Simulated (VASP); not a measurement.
# NiPt3 (Pm-3m) in VASP: a series of runs

NiPt3 is run at these levels: r2SCAN; tasks: single point.

Everything below comes from runs of VASP 6.6.1. Logs are shortened: lines on timing, memory, paths and dates and some standing lists are left out, and cuts for length are marked.

## Step 1: The cell of the first run

Symmetry: Pm-3m, No. 221, cubic system. Conventional cell: a = 3.976 Å, b = 3.976 Å, c = 3.976 Å, α = 90.00°, β = 90.00°, γ = 90.00°. Within 3.7 Å of Ni (site symmetry m-3m) lie 12 Pt at 2.81 Å. Within 3.7 Å of Pt (site symmetry 4/mmm) lie 4 Ni at 2.81 Å and 8 Pt at 2.81 Å.

## Step 2: Single point, r2SCAN, collinear spin, ferromagnetic start (15.71 Å³/atom)

The input, POSCAR:

```
NiPt3
1.0
    3.9760392254      0.0000000000      0.0000000000
    0.0000000000      3.9760392254      0.0000000000
    0.0000000000      0.0000000000      3.9760392254
Ni Pt
1 3
Direct
    0.0000000000      0.0000000000      0.0000000000
    0.0000000000      0.5000000000      0.5000000000
    0.5000000000      0.0000000000      0.5000000000
    0.5000000000      0.5000000000      0.0000000000
```

The input, INCAR.step1:

```
SYSTEM = NiPt3
PREC     = Accurate       ! precision mode
ENCUT    = 520            ! plane-wave cutoff, eV
ISMEAR   = 0              ! smearing method
SIGMA    = 0.1            ! smearing width, eV
LREAL    = .FALSE.        ! projectors in reciprocal space
LASPH    = .TRUE.         ! aspherical terms in the spheres
NELM     = 150            ! most SCF steps
ISPIN    = 2              ! spin polarisation
MAGMOM   = 1.13 0.25 0.25 0.25 ! initial moments
LMAXMIX  = 4              ! l up to which the mixer works
NBANDS   = 32             ! bands
GGA      = PE             ! functional
ALGO     = Normal         ! electronic algorithm
EDIFF    = 1E-4           ! SCF threshold, eV
LWAVE    = .TRUE.         ! write WAVECAR
LCHARG   = .FALSE.        ! write CHGCAR
```

The input, INCAR.step2:

```
SYSTEM = NiPt3
PREC     = Accurate       ! precision mode
ENCUT    = 520            ! plane-wave cutoff, eV
EDIFF    = 1E-6           ! SCF threshold, eV
ISMEAR   = 0              ! smearing method
SIGMA    = 0.1            ! smearing width, eV
LREAL    = .FALSE.        ! projectors in reciprocal space
LASPH    = .TRUE.         ! aspherical terms in the spheres
NELM     = 150            ! most SCF steps
ALGO     = Normal         ! electronic algorithm
ISIF     = 2              ! what is computed and relaxed
LWAVE    = .FALSE.        ! write WAVECAR
LCHARG   = .FALSE.        ! write CHGCAR
ISPIN    = 2              ! spin polarisation
MAGMOM   = 1.13 0.25 0.25 0.25 ! initial moments
LORBIT   = 11             ! projections on sites
LMAXMIX  = 4              ! l up to which the mixer works
METAGGA  = R2SCAN         ! meta-GGA
LMIXTAU  = .TRUE.       
NBANDS   = 32             ! bands
ISTART   = 1
```

The input, KPOINTS:

```
Automatic mesh
0
G
  12 12 12
  0 0 0
```

Potentials or basis: VASP PAW PBE potentials, release 64 (Ni, Pt).

Run with:

```bash
$ cat potpaw_PBE.64/Ni/POTCAR potpaw_PBE.64/Pt/POTCAR > POTCAR
$ cp INCAR.step1 INCAR
$ mpirun -np 1 vasp_std > vasp.out
$ cp INCAR.step2 INCAR
$ mpirun -np 1 vasp_std > vasp.out
```

OUTCAR:

```text
SYSTEM = NiPt3
   PREC = Accurate
   ENCUT = 520
   EDIFF = 1E-6
   ISMEAR = 0
   LREAL = .FALSE.
   LASPH = .TRUE.
   NELM = 150
   ISIF = 2
   ISPIN = 2
   LORBIT = 11
   METAGGA = R2SCAN
   ISTART = 1

 ion  position               nearest neighbor table
   1  0.000  0.000  0.000-   2 2.81   3 2.81   4 2.81   2 2.81   3 2.81   2 2.81   4 2.81   2 2.81
                             3 2.81   4 2.81   3 2.81   4 2.81
   2  0.000  0.500  0.500-   1 2.81   3 2.81   4 2.81   1 2.81   4 2.81   1 2.81   3 2.81   1 2.81
                             3 2.81   4 2.81   4 2.81   3 2.81
   3  0.500  0.000  0.500-   1 2.81   2 2.81   4 2.81   1 2.81   4 2.81   2 2.81   4 2.81   4 2.81
                             1 2.81   2 2.81   1 2.81   2 2.81
   4  0.500  0.500  0.000-   1 2.81   2 2.81   3 2.81   2 2.81   3 2.81   1 2.81   3 2.81   3 2.81
                             1 2.81   2 2.81   2 2.81   1 2.81

  LATTYP: Found a simple cubic cell.
 ALAT       =     3.9760392254

  Lattice vectors:

 A1 = (   3.9760392254,   0.0000000000,   0.0000000000)
 A2 = (   0.0000000000,   3.9760392254,   0.0000000000)
 A3 = (   0.0000000000,   0.0000000000,   3.9760392254)

Analysis of symmetry for initial positions (statically):
=====================================================================
 Subroutine PRICEL returns:
 Original cell was already a primitive cell.

 Routine SETGRP: Setting up the symmetry group for a
 simple cubic supercell.

 Subroutine GETGRP returns: Found 48 space group operations
 (whereof 48 operations were pure point group operations)
 out of a pool of 48 trial point group operations.

The static configuration has the point symmetry O_h .

Analysis of symmetry for dynamics (positions and initial velocities):
=====================================================================
 Subroutine PRICEL returns:
 Original cell was already a primitive cell.

 Routine SETGRP: Setting up the symmetry group for a
 simple cubic supercell.

 Subroutine GETGRP returns: Found 48 space group operations
 (whereof 48 operations were pure point group operations)
 out of a pool of 48 trial point group operations.

The dynamic configuration has the point symmetry O_h .

Analysis of structural, dynamic, and magnetic symmetry:
=====================================================================
 Subroutine PRICEL returns:
 Original cell was already a primitive cell.

 Routine SETGRP: Setting up the symmetry group for a
 simple cubic supercell.

 Subroutine GETGRP returns: Found 48 space group operations
 (whereof 48 operations were pure point group operations)
 out of a pool of 48 trial point group operations.

The overall configuration has the point symmetry O_h .

 Subroutine INISYM returns: Found 48 space group operations
 (whereof 48 operations are pure point group operations),
 and found     1 'primitive' translations

----------------------------------------------------------------------------------------

                                     Primitive cell

  volume of cell :      62.8568

  direct lattice vectors                    reciprocal lattice vectors
     3.976039225  0.000000000  0.000000000     0.251506573  0.000000000  0.000000000
     0.000000000  3.976039225  0.000000000     0.000000000  0.251506573  0.000000000
     0.000000000  0.000000000  3.976039225     0.000000000  0.000000000  0.251506573

  length of vectors
     3.976039225  3.976039225  3.976039225     0.251506573  0.251506573  0.251506573

  position of ions in fractional coordinates (direct lattice)
     0.000000000  0.000000000  0.000000000
     0.000000000  0.500000000  0.500000000
     0.500000000  0.000000000  0.500000000
     0.500000000  0.500000000  0.000000000

  ion indices of the primitive-cell ions
   primitive index   ion index
                 1           1
                 2           2
                 3           3
                 4           4

----------------------------------------------------------------------------------------

 KPOINTS: Automatic mesh

Automatic generation of k-mesh.
 Grid dimensions read from file:
 generate k-points for:   12   12   12

 Generating k-lattice:

  Cartesian coordinates                     Fractional coordinates (reciprocal lattice)
     0.020958881  0.000000000  0.000000000     0.083333333  0.000000000  0.000000000
     0.000000000  0.020958881  0.000000000     0.000000000  0.083333333  0.000000000
     0.000000000  0.000000000  0.020958881     0.000000000  0.000000000  0.083333333

  Length of vectors
     0.020958881  0.020958881  0.020958881

  Shift w.r.t. Gamma in fractional coordinates (k-lattice)
     0.000000000  0.000000000  0.000000000

 Subroutine IBZKPT returns following result:
 ===========================================

 Found     84 irreducible k-points:

 Following reciprocal coordinates:
            Coordinates               Weight
  0.000000  0.000000  0.000000      1.000000
  0.083333  0.000000  0.000000      6.000000
  0.166667  0.000000  0.000000      6.000000
  0.250000  0.000000  0.000000      6.000000
  0.333333  0.000000  0.000000      6.000000
  0.416667  0.000000  0.000000      6.000000
[... 16 lines left out ...]
  0.333333  0.333333  0.000000     12.000000
  0.416667  0.333333  0.000000     24.000000
 [... further k-points ...]
   k-points           NKPTS =     84   k-points in BZ     NKDIM =     84   number of bands    NBANDS=     32
   number of dos      NEDOS =    301   number of ions     NIONS =      4
   total plane-waves  NPLWV =  27000
   dimension x,y,z NGX =    30 NGY =   30 NGZ =   30
   dimension x,y,z NGXF=    60 NGYF=   60 NGZF=   60
   ions per type =               1   3
   NGX,Y,Z   is equivalent  to a cutoff of  12.54, 12.54, 12.54 a.u.
   NGXF,Y,Z  is equivalent  to a cutoff of  25.09, 25.09, 25.09 a.u.
 SYSTEM =  NiPt3
   PREC   = accura    normal or accurate (medium, high low for compatibility)
   ISTART =      1    job   : 0-new  1-cont  2-samecut
   ICHARG =      0    charge: 1-file 2-atom 10-const
   ISPIN  =      2    spin polarized calculation?
   LNONCOLLINEAR =      F non collinear calculations
   LSORBIT =      F    spin-orbit coupling
   LASPH  =      T    aspherical Exc in radial PAW
   ENCUT  =  520.0 eV  38.22 Ry    6.18 a.u.   7.39  7.39  7.39*2*pi/ulx,y,z
   NELM   =    150;   NELMIN=  2; NELMDL=  0     # of ELM steps
   EDIFF  = 0.1E-05   stopping-criterion for ELM
   LREAL  =      F    real-space projection
   EDIFFG = 0.1E-04   stopping-criterion for IOM
   NSW    =      0    number of steps for IOM
   IBRION =     -1    ionic relax: 0-MD 1-quasi-New 2-CG
   NFREE  =      0    steps in history (QN), initial steepest desc. (CG)
   ISIF   =      2    stress and relaxation
   ISYM   =      2    0-nonsym 1-usesym 2-fastsym
   POTIM  = 0.5000    time-step for ionic-motion
   TEBEG  =    0.0;   TEEND  =   0.0 temperature during run
   PSTRESS=    0.0 pullay stress
   NELECT =      40.0000    total number of electrons
   NUPDOWN=      -1.0000    fix difference up-down
   EMIN   =  10.00;   EMAX   =-10.00  energy-range for DOS
   EFERMI =   0.00;   METHOD = LEGACY
   ISMEAR =     0;   SIGMA  =   0.10  broadening in eV -4-tet -1-fermi 0-gaus
   EFERMI_NEDOS =   21; number of points for ismear=-14 and -15
   IALGO  =     38    algorithm
   IMIX   =      4    mixing-type and parameters
     AMIX     =   0.40;   BMIX     =  1.00
     AMIX_MAG =   1.60;   BMIX_MAG =  1.00
  volume/ion in A,a.u.               =      15.71       106.04
  Fermi-wavevector in a.u.,A,eV,Ry     =   1.408135  2.660989 26.978217  1.982843
  Thomas-Fermi vector in A             =   2.530323
   LORBIT       =     11    0 simple, 1 ext, 2 COOP (PROOUT), +10 PAW based schemes
   METAGGA = R2SCAN    functional components
   LHFCALC =     F    Hartree Fock is set to
   AEXX    =    0.0000 exact exchange contribution
   IVDW    =     0    specifies the selected vdW correction
   LEPSILON=     F    determine dielectric tensor
   LRPA    =     F    only Hartree local field effects (RPA)
 spin polarized calculation
 Gauss-broadening in eV      SIGMA  =   0.10
  energy-cutoff  :      520.00
  volume of cell :       62.86
 maximum number of plane-waves:      1743
 NGX is ok and might be reduce to    30
   NGX = 15   NGY = 15   NGZ = 15

 number of electron      39.9999979 magnetization       1.9760371

 Free energy of the ion-electron system (eV)
  ---------------------------------------------------
  ext. energy  EPLUGINS =         0.00000000
  ---------------------------------------------------
  free energy    TOTEN  =      -166.45554500 eV

  energy without entropy =     -166.42168249  energy(sigma->0) =     -166.43861374

 E-fermi :   8.9021     XC(G=0): -13.7764

 val. band max:        8.8988633936   @ k =   0.3333   0.0833   0.0000
 cond. band min:       8.9027034094   @ k =   0.4167   0.2500   0.1667
 fundamental gap:      0.0038400158
 Fermi energy:         8.9020953817

 spin component 1

 k-point     1 :       0.0000    0.0000    0.0000
  band No.  band energies     occupation
      1      -0.4029      1.00000
      2       2.3251      1.00000
      3       3.1376      1.00000
      4       3.1376      1.00000
      5       3.1376      1.00000
      6       3.2071      1.00000
[... 829 lines left out ...]
     31      22.2680      0.00000
     32      24.0191      0.00000

 [... further k-points ...]

 spin component 2

 k-point     1 :       0.0000    0.0000    0.0000
  band No.  band energies     occupation
      1      -0.4482      1.00000
      2       2.4384      1.00000
      3       3.3924      1.00000
      4       3.3925      1.00000
      5       3.4617      1.00000
      6       3.4617      1.00000
[... 829 lines left out ...]
     31      22.3888      0.00000
     32      24.1433      0.00000

 [... further k-points ...]

------------------------ aborting loop because EDIFF is reached ----------------------------------------

  FORCE on cell =-STRESS in cart. coord.  units (eV):
  Direction    XX          YY          ZZ          XY          YZ          ZX
  --------------------------------------------------------------------------------------
  -------------------------------------------------------------------------------------
  Total       -7.0838214     -7.0838214     -7.0838214     -0.0000000     -0.0000000      0.0000000
  in kB     -180.5619373   -180.5619373   -180.5619373     -0.0000000     -0.0000000      0.0000000
  external PRESSURE =    -180.5619373 kB  Pullay stress =       0.0000000 kB

 VOLUME and BASIS-vectors are now :
 -----------------------------------------------------------------------------
  energy-cutoff  :      520.00
  volume of cell :       62.86
      direct lattice vectors                 reciprocal lattice vectors
     3.976039225  0.000000000  0.000000000     0.251506573  0.000000000  0.000000000
     0.000000000  3.976039225  0.000000000     0.000000000  0.251506573  0.000000000
     0.000000000  0.000000000  3.976039225     0.000000000  0.000000000  0.251506573

 POSITION                                       TOTAL-FORCE (eV/Angst)
 -----------------------------------------------------------------------------------
      0.00000      0.00000      0.00000         0.000000      0.000000      0.000000
      0.00000      1.98802      1.98802         0.000000      0.000000      0.000000
      1.98802      0.00000      1.98802         0.000000      0.000000      0.000000
      1.98802      1.98802      0.00000         0.000000      0.000000      0.000000
 -----------------------------------------------------------------------------------
    total drift:                                0.000000      0.000000     -0.000000

  FREE ENERGIE OF THE ION-ELECTRON SYSTEM (eV)
  ---------------------------------------------------
  free  energy   TOTEN  =      -166.4555450021 eV

  energy  without entropy=     -166.4216824875  energy(sigma->0) =     -166.43861374

 total charge

# of ion       s       p       d       tot
------------------------------------------
    1        0.366   0.346   8.231   8.943
    2        0.630   0.509   7.997   9.137
    3        0.630   0.509   7.997   9.137
    4        0.630   0.509   7.997   9.137
--------------------------------------------------
tot          2.256   1.873  32.223  36.353

 magnetization (x)

# of ion       s       p       d       tot
------------------------------------------
    1       -0.005  -0.008   1.130   1.117
    2        0.003  -0.021   0.324   0.306
    3        0.003  -0.021   0.324   0.306
    4        0.003  -0.021   0.324   0.306
--------------------------------------------------
tot          0.003  -0.070   2.102   2.035
```

Wall time 19 min (1 thread of Intel Xeon 8259CL, shared host); peak memory 0.38 GiB.

Results:

- Free energy: -166.4555 eV
- Pressure: -18.1 GPa
- Band gap on the k mesh: zero (filled and empty bands overlap)
- Net moment: 1.98 μB per cell
- Site moments: Ni +1.12; Pt +0.31 μB
- Valence electrons inside the program's atomic spheres: Ni 8.94; Pt 9.14

Levels at points of the mesh, in eV from the Fermi level:
Spin up:
```csv
k point,band 19,band 20,band 21,band 22,band 23,band 24
"(0.00, 0.00, 0.00)",0.44,0.44,0.44,2.11,2.11,2.11
"(0.50, 0.00, 0.00)",-1.51,-1.13,-0.85,0.44,6.92,7.47
"(0.50, 0.50, 0.00)",-1.67,-1.50,-0.22,1.13,1.87,1.87
"(0.50, 0.50, 0.50)",-0.01,-0.01,0.03,0.03,0.03,0.08
```
Spin down:
```csv
k point,band 16,band 17,band 18,band 19,band 20,band 21,band 22,band 23
"(0.00, 0.00, 0.00)",0.43,0.43,0.43,0.83,0.83,0.83,2.03,2.03
"(0.50, 0.00, 0.00)",-1.29,-0.84,-0.69,-0.69,-0.62,0.43,0.83,7.15
"(0.50, 0.50, 0.00)",-1.41,-1.32,-1.17,-0.52,-0.52,1.09,1.47,2.13
"(0.50, 0.50, 0.50)",-0.11,-0.11,0.04,0.20,0.20,0.20,0.37,0.37
```

Caveat: the cell stands under tension; the PAW data sets were made with another functional, which shifts forces and pressure a little; spin-orbit coupling is left out, which moves the levels of the heavy elements.

## Step 3: Single point, r2SCAN, collinear spin, ferromagnetic start (13.43 Å³/atom)

This run uses another cell than the first one, of 13.43 Å³/atom.

The input, POSCAR:

```
NiPt3
1.0
    3.7730774182      0.0000000000      0.0000000000
    0.0000000000      3.7730774182      0.0000000000
    0.0000000000      0.0000000000      3.7730774182
Ni Pt
1 3
Direct
    0.0000000000      0.0000000000      0.0000000000
    0.0000000000      0.5000000000      0.5000000000
    0.5000000000      0.0000000000      0.5000000000
    0.5000000000      0.5000000000      0.0000000000
```

The input, INCAR.step1:

```
SYSTEM = NiPt3
ALGO = Normal
EDIFF = 1E-4
ENCUT = 520
GGA = PE
ISMEAR = 0
ISPIN = 2
LASPH = .TRUE.
LCHARG = .FALSE.
LMAXMIX = 4
LREAL = .FALSE.
LWAVE = .TRUE.
MAGMOM = 1.13 0.25 0.25 0.25
NBANDS = 32
NELM = 150
PREC = Accurate
SIGMA = 0.1
```

The input, INCAR.step2:

```
SYSTEM = NiPt3
ALGO = Normal
EDIFF = 1E-6
ENCUT = 520
ISIF = 2
ISMEAR = 0
ISPIN = 2
ISTART = 1
LASPH = .TRUE.
LCHARG = .TRUE.
LELF = .TRUE.
LMAXMIX = 4
LMIXTAU = .TRUE.
LORBIT = 11
LREAL = .FALSE.
LVHAR = .TRUE.
LWAVE = .FALSE.
MAGMOM = 1.13 0.25 0.25 0.25
METAGGA = R2SCAN
NBANDS = 32
NELM = 150
PREC = Accurate
SIGMA = 0.1
```

The input, KPOINTS:

```
k-points
0
G
  12 12 12
  0 0 0
```

Potentials or basis: VASP PAW PBE potentials, release 64 (Ni, Pt).

Run with:

```bash
$ cat potpaw_PBE.64/Ni/POTCAR potpaw_PBE.64/Pt/POTCAR > POTCAR
$ cp INCAR.step1 INCAR
$ mpirun -np 1 vasp_std > vasp.out
$ cp INCAR.step2 INCAR
$ mpirun -np 1 vasp_std > vasp.out
```

Run time: 8.8 min. Hardware: 1 thread of Intel Xeon Platinum 8488C (Sapphire Rapids), shared host; peak memory 0.34 GiB.

It converged, with:

| Item | Value |
| --- | --- |
| Free energy | -166.6081 eV |
| Pressure | 18.7 GPa |
| Net moment | 1.23 μB per cell |
| Site moments | Ni +0.82; Pt +0.14 μB |
| Valence electrons inside the program's atomic spheres | Ni 9.25; Pt 9.51 |

Levels at points of the mesh, in eV from the Fermi level:
Spin up:
```
           k point  band 19  band 20  band 21  band 22  band 23  band 24
(0.00, 0.00, 0.00)     0.80     0.80     0.80     1.92     1.92     1.92
(0.50, 0.00, 0.00)    -1.36    -0.94    -0.75     0.80     7.99     8.32
(0.50, 0.50, 0.00)    -2.00    -1.76     0.25     1.48     2.45     2.45
(0.50, 0.50, 0.50)    -0.57    -0.57    -0.46     0.25     0.25     0.25
```
Spin down:
```
           k point  band 17  band 18  band 19  band 20  band 21  band 22  band 23  band 24
(0.00, 0.00, 0.00)     0.43     0.43     0.97     0.97     0.97     1.86     1.86     1.86
(0.50, 0.00, 0.00)    -1.07    -1.07    -0.81    -0.80     0.43     0.98     8.15     8.46
(0.50, 0.50, 0.00)    -1.54    -1.49    -0.85    -0.85     1.25     1.79     2.56     2.56
(0.50, 0.50, 0.50)    -0.11    -0.11     0.13     0.13     0.13     0.40     0.40     0.40
```

Caveat: the cell stands under pressure; the PAW data sets were made with another functional, which shifts forces and pressure a little; spin-orbit coupling is left out, which moves the levels of the heavy elements.
